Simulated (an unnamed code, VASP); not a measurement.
# In4Te3 (Pnnm) in two plane-wave programs, part 2 of 3

Wanted: the spread between two codes on one cell, functional and k mesh. Of the first pair: The structure shown is the start of the unnamed-code relaxation below; VASP solves that cell, so the two are compared at the walk's first step.

VASP 6.6.1 and the unnamed code.

So far: Set-up; the unnamed code: relaxation, PBEsol.

## (3) VASP: single point, PBEsol, start cell, pair 1

Level of this step: PBEsol; plane waves and PAW (In_d, Te) (VASP).

The same cell, functional, mesh and smearing now go to VASP, with its own data sets.

Lines of VASP's logs that name or quote its potential files are left out.

INCAR

```
SYSTEM = In4Te3
PREC = Accurate
ENCUT = 400
EDIFF = 1E-06
NELM = 120
ISMEAR = -1
SIGMA = 0.05
LREAL = .FALSE.
ALGO = Normal
GGA = PS
NBANDS = 164
LORBIT = 11
LWAVE = .FALSE.
LCHARG = .FALSE.
ISIF = 2
LASPH = .TRUE.
GGA_COMPAT = .FALSE.
EFERMI = MIDGAP
KPAR = 4
```

POSCAR

```
In4Te3
1.0
   12.9743430000      0.0000000000      0.0000000000
    0.0000000000     16.0088450000      0.0000000000
    0.0000000000      0.0000000000      4.4725270000
In Te
16 12
Direct
    0.6540839486      0.2850281048      0.0000000559
    0.3459160514      0.7149718952      0.0000000559
    0.4730840128      0.1864126519      0.0000000559
    0.6080875540      0.5721691196      0.0000000559
    0.1540839486      0.2149718952      0.5000000559
    0.8919124460      0.0721691196      0.5000000559
    0.3543630880      0.0401675293      0.0000000559
    0.8459160514      0.7850281048      0.5000000559
    0.1456369120      0.5401675292      0.5000000559
    0.5269159872      0.8135873481      0.0000000559
    0.8543630879      0.4598324708      0.5000000559
    0.6456369120      0.9598324708      0.0000000559
    0.1080875540      0.9278308804      0.5000000559
    0.9730840128      0.3135873481      0.5000000559
    0.0269159872      0.6864126519      0.5000000559
    0.3919124460      0.4278308804      0.0000000559
    0.3520812768      0.9287326631      0.5000000559
    0.8608612590      0.2245751177      0.0000000559
    0.8520812768      0.5712673369      0.0000000559
    0.1419896368      0.0985751627      0.0000000559
    0.1391387409      0.7754248823      0.0000000559
    0.6479187232      0.0712673369      0.5000000559
    0.3608612590      0.2754248823      0.5000000559
    0.6419896368      0.4014248373      0.5000000559
    0.8580103632      0.9014248373      0.0000000559
    0.1479187231      0.4287326631      0.0000000559
    0.3580103632      0.5985751627      0.5000000559
    0.6391387410      0.7245751177      0.5000000559
```

KPOINTS

```
Automatic mesh
0
Gamma
3 3 9
0 0 0
```

PAW data sets: In_d and Te (PBE family, release 64).

Started as:

```sh
> mpirun -np 4 vasp_std
```

Numbers of over 12 decimals in the logs are rounded to 6 here.

What it wrote:

```text
[banner, memory and clock lines left out]
running    4 mpi-ranks, on    1 nodes
 distrk:  each k-point on    1 cores,    4 groups
 distr:  one band on    1 cores,    1 groups

 POSCAR found type information on POSCAR InTe
 POSCAR found :  2 types and      28 ions
|                                                                             |
|               ----> ADVICE to this user running VASP <----                  |
|                                                                             |
|     You have a (more or less) 'large supercell' and for larger cells it     |
|     might be more efficient to use real-space projection operators.         |
|     Therefore, try LREAL= Auto in the INCAR file.                           |
|     Mind: For very accurate calculation, you might also keep the            |
|     reciprocal projection scheme (i.e. LREAL=.FALSE.).                      |
|                                                                             |

|                                                                             |
|               ----> ADVICE to this user running VASP <----                  |
|                                                                             |
|     You enforced a specific xc type in the INCAR file but a different       |
|     [... a line on the potential file left out ...]
|     I HOPE YOU KNOW WHAT YOU ARE DOING!                                     |
|                                                                             |

 LDA part: xc-table for (Slater+PW92), standard interpolation
 POSCAR, INCAR and KPOINTS ok, starting setup
 FFT: planning ... GRIDC
 FFT: planning ... GRID_SOFT
 FFT: planning ... GRID
 WAVECAR not read
 entering main loop
       N       E                     dE             d eps       ncg     rms          rms(c)
DAV:   1     0.275443087747E+04    0.27544E+04   -0.10226E+05  6616   0.156E+03
DAV:   2     0.350525620689E+03   -0.24039E+04   -0.23562E+04  6576   0.442E+02
DAV:   3    -0.599419141026E+02   -0.41047E+03   -0.39204E+03  7420   0.203E+02
DAV:   4    -0.962706110473E+02   -0.36329E+02   -0.35720E+02  7712   0.573E+01
DAV:   5    -0.981066702513E+02   -0.18361E+01   -0.18272E+01  8232   0.112E+01    0.185E+01
DAV:   6    -0.968632522376E+02    0.12434E+01   -0.26870E+00  8632   0.906E+00    0.109E+01
DAV:   7    -0.967279882237E+02    0.13526E+00   -0.21152E+00  8768   0.546E+00    0.247E+00
DAV:   8    -0.967023044490E+02    0.25684E-01   -0.27264E-01  8560   0.288E+00    0.185E+00
DAV:   9    -0.967031477701E+02   -0.84332E-03   -0.49963E-02  8112   0.931E-01    0.591E-01
DAV:  10    -0.967036510074E+02   -0.50324E-03   -0.48041E-03  9952   0.488E-01    0.307E-01
DAV:  11    -0.967037668011E+02   -0.11579E-03   -0.75065E-04 10136   0.126E-01    0.151E-01
DAV:  12    -0.967037684928E+02   -0.16918E-05   -0.19983E-04  8512   0.872E-02    0.408E-02
DAV:  13    -0.967037706064E+02   -0.21135E-05   -0.48749E-05  8160   0.323E-02    0.297E-02
DAV:  14    -0.967037704670E+02    0.13935E-06   -0.11325E-05  7688   0.299E-02    0.846E-03
DAV:  15    -0.967037706226E+02   -0.15556E-06   -0.12208E-06  3992   0.129E-02
   1 F= -.96703771E+02 E0= -.96702635E+02  d E =-.227086E-02
```

Parts of OUTCAR (step 3):

```text
ion  position               nearest neighbor table
   1  0.654  0.285  0.000-   3 2.83  18 2.85  24 2.92  24 2.92
   2  0.346  0.715  0.000-  10 2.83  21 2.85  27 2.92  27 2.92
   3  0.473  0.186  0.000-   7 2.80   1 2.83  23 3.03  23 3.03  22 3.68  22 3.68  16 4.01
   4  0.608  0.572  0.000-  19 3.17  28 3.33  28 3.33  24 3.56  24 3.56  16 3.63  10 4.01
   5  0.154  0.215  0.500-  14 2.83  23 2.85  20 2.92  20 2.92
   6  0.892  0.072  0.500-  22 3.17  18 3.33  18 3.33  25 3.56  25 3.56  13 3.63  14 4.01
   7  0.354  0.040  0.000-   3 2.80  17 2.86  17 2.86  20 2.91  12 3.99
   8  0.846  0.785  0.500-  15 2.83  28 2.85  25 2.92  25 2.92
   9  0.146  0.540  0.500-  15 2.80  26 2.86  26 2.86  27 2.91  11 3.99
  10  0.527  0.814  0.000-  12 2.80   2 2.83  28 3.03  28 3.03  17 3.68  17 3.68   4 4.01
  11  0.854  0.460  0.500-  14 2.80  19 2.86  19 2.86  24 2.91   9 3.99
  12  0.646  0.960  0.000-  10 2.80  22 2.86  22 2.86  25 2.91   7 3.99
  13  0.108  0.928  0.500-  17 3.17  21 3.33  21 3.33  20 3.56  20 3.56   6 3.63  15 4.01
  14  0.973  0.314  0.500-  11 2.80   5 2.83  18 3.03  18 3.03  26 3.68  26 3.68   6 4.01
  15  0.027  0.686  0.500-   9 2.80   8 2.83  21 3.03  21 3.03  19 3.68  19 3.68  13 4.01
  16  0.392  0.428  0.000-  26 3.17  23 3.33  23 3.33  27 3.56  27 3.56   4 3.63   3 4.01
  17  0.352  0.929  0.500-   7 2.86   7 2.86  13 3.17  10 3.68  10 3.68
  18  0.861  0.225  0.000-   1 2.85  14 3.03  14 3.03   6 3.33   6 3.33
  19  0.852  0.571  0.000-  11 2.86  11 2.86   4 3.17  15 3.68  15 3.68
  20  0.142  0.099  0.000-   7 2.91   5 2.92   5 2.92  13 3.56  13 3.56
  21  0.139  0.775  0.000-   2 2.85  15 3.03  15 3.03  13 3.33  13 3.33
  22  0.648  0.071  0.500-  12 2.86  12 2.86   6 3.17   3 3.68   3 3.68
  23  0.361  0.275  0.500-   5 2.85   3 3.03   3 3.03  16 3.33  16 3.33
  24  0.642  0.401  0.500-  11 2.91   1 2.92   1 2.92   4 3.56   4 3.56
  25  0.858  0.901  0.000-  12 2.91   8 2.92   8 2.92   6 3.56   6 3.56
  26  0.148  0.429  0.000-   9 2.86   9 2.86  16 3.17  14 3.68  14 3.68
  27  0.358  0.599  0.500-   9 2.91   2 2.92   2 2.92  16 3.56  16 3.56
  28  0.639  0.725  0.500-   8 2.85  10 3.03  10 3.03   4 3.33   4 3.33

  LATTYP: Found a simple orthorhombic cell.
 ALAT       =     4.4725270000
 B/A-ratio  =     2.9008976357
 C/A-ratio  =     3.5793735846

 Subroutine GETGRP returns: Found  8 space group operations
 (whereof  4 operations were pure point group operations)

The static configuration has the point symmetry C_2h.
 The point group associated with its full space group is D_2h.

 Found     20 irreducible k-points:

   k-points           NKPTS =     20   k-points in BZ     NKDIM =     20   number of bands    NBANDS=    164

   dimension x,y,z NGX =    90 NGY =  108 NGZ =   30
   dimension x,y,z NGXF=   180 NGYF=  216 NGZF=   60

   ENCUT  =  400.0 eV  29.40 Ry    5.42 a.u.  21.16 26.11  7.29*2*pi/ulx,y,z

   NELECT =     280.0000    total number of electrons

 k-points in reciprocal lattice and weights: Automatic mesh
   0.00000000  0.00000000  0.00000000       0.012
   0.33333333  0.00000000  0.00000000       0.025
   0.00000000  0.33333333  0.00000000       0.025
   0.33333333  0.33333333  0.00000000       0.049
   0.00000000  0.00000000  0.11111111       0.025
   0.33333333  0.00000000  0.11111111       0.049
   0.00000000  0.33333333  0.11111111       0.049
   0.33333333  0.33333333  0.11111111       0.099
   0.00000000  0.00000000  0.22222222       0.025
[...]
0.00000000  0.33333333  0.44444444       0.049
   0.33333333  0.33333333  0.44444444       0.099

 average (electrostatic) potential at core
       1 -95.9451       2 -95.9451       3 -95.7700       4 -95.5002       5 -95.9451
       6 -95.5002       7 -95.8665       8 -95.9451       9 -95.8665      10 -95.7700
      11 -95.8665      12 -95.8665      13 -95.5002      14 -95.7700      15 -95.7700
      16 -95.5002      17 -88.6851      18 -88.8331      19 -88.6851      20 -88.9044
      21 -88.8331      22 -88.6851      23 -88.8331      24 -88.9044      25 -88.9044
      26 -88.6851      27 -88.9044      28 -88.8331

 E-fermi :   5.2654

 k-point     1 :       0.0000    0.0000    0.0000
  band No.  band energies     occupation
    ...
    136       4.6020      2.00000
    137       4.7283      1.99996
    138       4.8875      1.99896
    139       4.9263      1.99774
    140       5.1524      1.81122
    141       5.3395      0.37034
    142       5.5539      0.00622
    143       6.2099      0.00000
    144       6.2168      0.00000
    145       6.2741      0.00000
    ...

 k-point     2 :       0.3333    0.0000    0.0000
  band No.  band energies     occupation
    ...
    136       4.6302      1.99999
    137       4.7122      1.99997
    138       4.8276      1.99969
    139       4.9122      1.99829
    140       5.0916      1.94002
    141       5.7057      0.00030
    142       5.7256      0.00020
    143       6.1095      0.00000
    144       6.1888      0.00000
    145       6.6863      0.00000
    ...

 k-point     3 :       0.0000    0.3333    0.0000
  band No.  band energies     occupation
    ...
    136       4.6772      1.99998
    137       4.7824      1.99987
    138       4.8213      1.99972
    139       4.8328      1.99965
    140       4.9816      1.99318
    141       5.6305      0.00135
    142       5.9226      0.00000
    143       5.9477      0.00000
    144       6.0580      0.00000
    145       6.2796      0.00000
    ...

  Total       -7.9373974     -7.7924588     -7.9246475      0.0000000      0.0000000      0.0000000
  in kB      -13.6895874    -13.4396127    -13.6675977      0.0000000      0.0000000      0.0000000
  external PRESSURE =     -13.5989326 kB  Pullay stress =       0.0000000 kB

  energy-cutoff  :      400.00
  volume of cell :      928.96
      direct lattice vectors                 reciprocal lattice vectors
    12.974343000  0.000000000  0.000000000     0.077075194  0.000000000  0.000000000
     0.000000000 16.008845000  0.000000000     0.000000000  0.062465468  0.000000000
     0.000000000  0.000000000  4.472527000     0.000000000  0.000000000  0.223587247

 POSITION                                       TOTAL-FORCE (eV/Angst)
 -----------------------------------------------------------------------------------
      8.48631      4.56297      0.00000         0.020178      0.013422      0.000000
      4.48803     11.44587      0.00000        -0.020178     -0.013422      0.000000
      6.13795      2.98425      0.00000        -0.006732     -0.003861      0.000000
      7.88954      9.15977      0.00000        -0.011423     -0.014378      0.000000
      1.99914      3.44145      2.23626         0.020178     -0.013422      0.000000
     11.57198      1.15534      2.23626         0.011423     -0.014378      0.000000
      4.59763      0.64304      0.00000        -0.003582     -0.005145      0.000000
     10.97521     12.56739      2.23626        -0.020178      0.013422      0.000000
      1.88954      8.64746      2.23626         0.003582     -0.005145      0.000000
      6.83639     13.02459      0.00000         0.006732      0.003861      0.000000
     11.08480      7.36139      2.23626        -0.003582      0.005145      0.000000
      8.37671     15.36581      0.00000         0.003582      0.005145      0.000000
      1.40236     14.85350      2.23626        -0.011423      0.014378      0.000000
     12.62513      5.02017      2.23626        -0.006732      0.003861      0.000000
      0.34922     10.98867      2.23626         0.006732     -0.003861      0.000000
      5.08481      6.84908      0.00000         0.011423      0.014378      0.000000
      4.56802     14.86794      2.23626         0.029958     -0.059033      0.000000
     11.16911      3.59519      0.00000         0.063794     -0.056325      0.000000
     11.05519      9.14533      0.00000         0.029958      0.059033      0.000000
      1.84222      1.57807      0.00000        -0.083420     -0.056522      0.000000
      1.80523     12.41366      0.00000        -0.063794      0.056325      0.000000
      8.40632      1.14091      2.23626        -0.029958      0.059033      0.000000
      4.68194      4.40923      2.23626         0.063794      0.056325      0.000000
      8.32939      6.42635      2.23626        -0.083420      0.056522      0.000000
     11.13212     14.43077      0.00000         0.083420      0.056522      0.000000
      1.91915      6.86351      0.00000        -0.029958     -0.059033      0.000000
      4.64495      9.58250      2.23626         0.083420     -0.056522      0.000000
      8.29241     11.59961      2.23626        -0.063794     -0.056325      0.000000
 -----------------------------------------------------------------------------------
    total drift:                                0.000001     -0.000001     -0.001324

  FREE ENERGIE OF THE ION-ELECTRON SYSTEM (eV)
  ---------------------------------------------------
  free  energy   TOTEN  =       -96.7037706226 eV

  energy  without entropy=      -96.7014997616  energy(sigma->0) =      -96.70263519

 total charge
# of ion       s       p       d       tot
------------------------------------------
    1        0.904   0.587   9.866  11.356
    2        0.904   0.587   9.866  11.356
    3        0.940   0.561   9.854  11.355
    4        1.117   0.275   9.848  11.240
    5        0.904   0.587   9.866  11.356
    6        1.117   0.275   9.848  11.240
    7        0.898   0.608   9.868  11.373
    8        0.904   0.587   9.866  11.356
    9        0.898   0.608   9.868  11.373
   10        0.940   0.561   9.854  11.355
   11        0.898   0.608   9.868  11.373
   12        0.898   0.608   9.868  11.373
   13        1.117   0.275   9.848  11.240
   14        0.940   0.561   9.854  11.355
   15        0.940   0.561   9.854  11.355
   16        1.117   0.275   9.848  11.240
   17        1.380   1.973   0.020   3.373
   18        1.377   1.977   0.021   3.376
   19        1.380   1.973   0.020   3.373
   20        1.380   1.975   0.023   3.378
   21        1.377   1.977   0.021   3.376
   22        1.380   1.973   0.020   3.373
   23        1.377   1.977   0.021   3.376
   24        1.380   1.975   0.023   3.378
   25        1.380   1.975   0.023   3.378
   26        1.380   1.973   0.020   3.373
   27        1.380   1.975   0.023   3.378
   28        1.377   1.977   0.021   3.376
--------------------------------------------------
tot         31.983  31.827 157.996 221.806

[... 3 further parts left out ...]
```

The run ends at a pressure of -1.36 GPa, with forces up to 0.10 eV/Å.

## (4) Differences

Known differences besides the potentials themselves: the data sets hold 400 valence electrons in the unnamed code (on its default PAW (the set named soft_2) files) and 280 in VASP; the cutoff is 420 eV in the unnamed code and 400 eV in VASP; the unnamed code makes its cores anew for this functional, VASP keeps those of its PBE data sets. Total energies have different zeros and are not compared.

Forces on 10 of the 28 atoms, those with the largest forces and the largest differences (eV/Å; atoms numbered as in POSCAR):

```
atom        unnamed x, y, z           VASP x, y, z
Te18   0.062, -0.051, 0.000   0.064, -0.056, 0.000
Te19    0.025, 0.048, 0.000    0.030, 0.059, 0.000
Te20  -0.075, -0.050, 0.000  -0.083, -0.057, 0.000
Te21   -0.062, 0.051, 0.000   -0.064, 0.056, 0.000
Te22   -0.025, 0.048, 0.000   -0.030, 0.059, 0.000
Te24   -0.075, 0.050, 0.000   -0.083, 0.057, 0.000
Te25    0.075, 0.050, 0.000    0.083, 0.057, 0.000
Te26  -0.025, -0.048, 0.000  -0.030, -0.059, 0.000
Te27   0.075, -0.050, 0.000   0.083, -0.057, 0.000
Te28  -0.062, -0.051, 0.000  -0.064, -0.056, 0.000
```

The forces differ by 5.4 meV/Å r.m.s., which is 16.3 % of the r.m.s. force of 0.033 eV/Å (both taken over all components).

## (5) the unnamed code: relaxation, PBEsol

This run makes the geometry at which the two programs are then compared. The cell compared in this pair holds 871.84 Å³, against 928.96 Å³ for the pair before.

The structure compared here is the end of the unnamed-code relaxation.

This is the run of step 2 again, met here at its other cell.

(Part 2 of 3 ends here.)

[Lines on the potential files, build, host, timing and source positions are cut from VASP's logs without a mark.]

[Logs are printed without paths, hosts, clocks, repeated set-up lines and the standing remarks that a program may print on its own settings, such as how far it seeks lower states.]

[Hosts, paths, dates, database ids (printed as entryN), source tags and the programs' standing remarks are cut or masked in the printed files.]

[VASP runs that did not converge can be left out without a line of their own.]
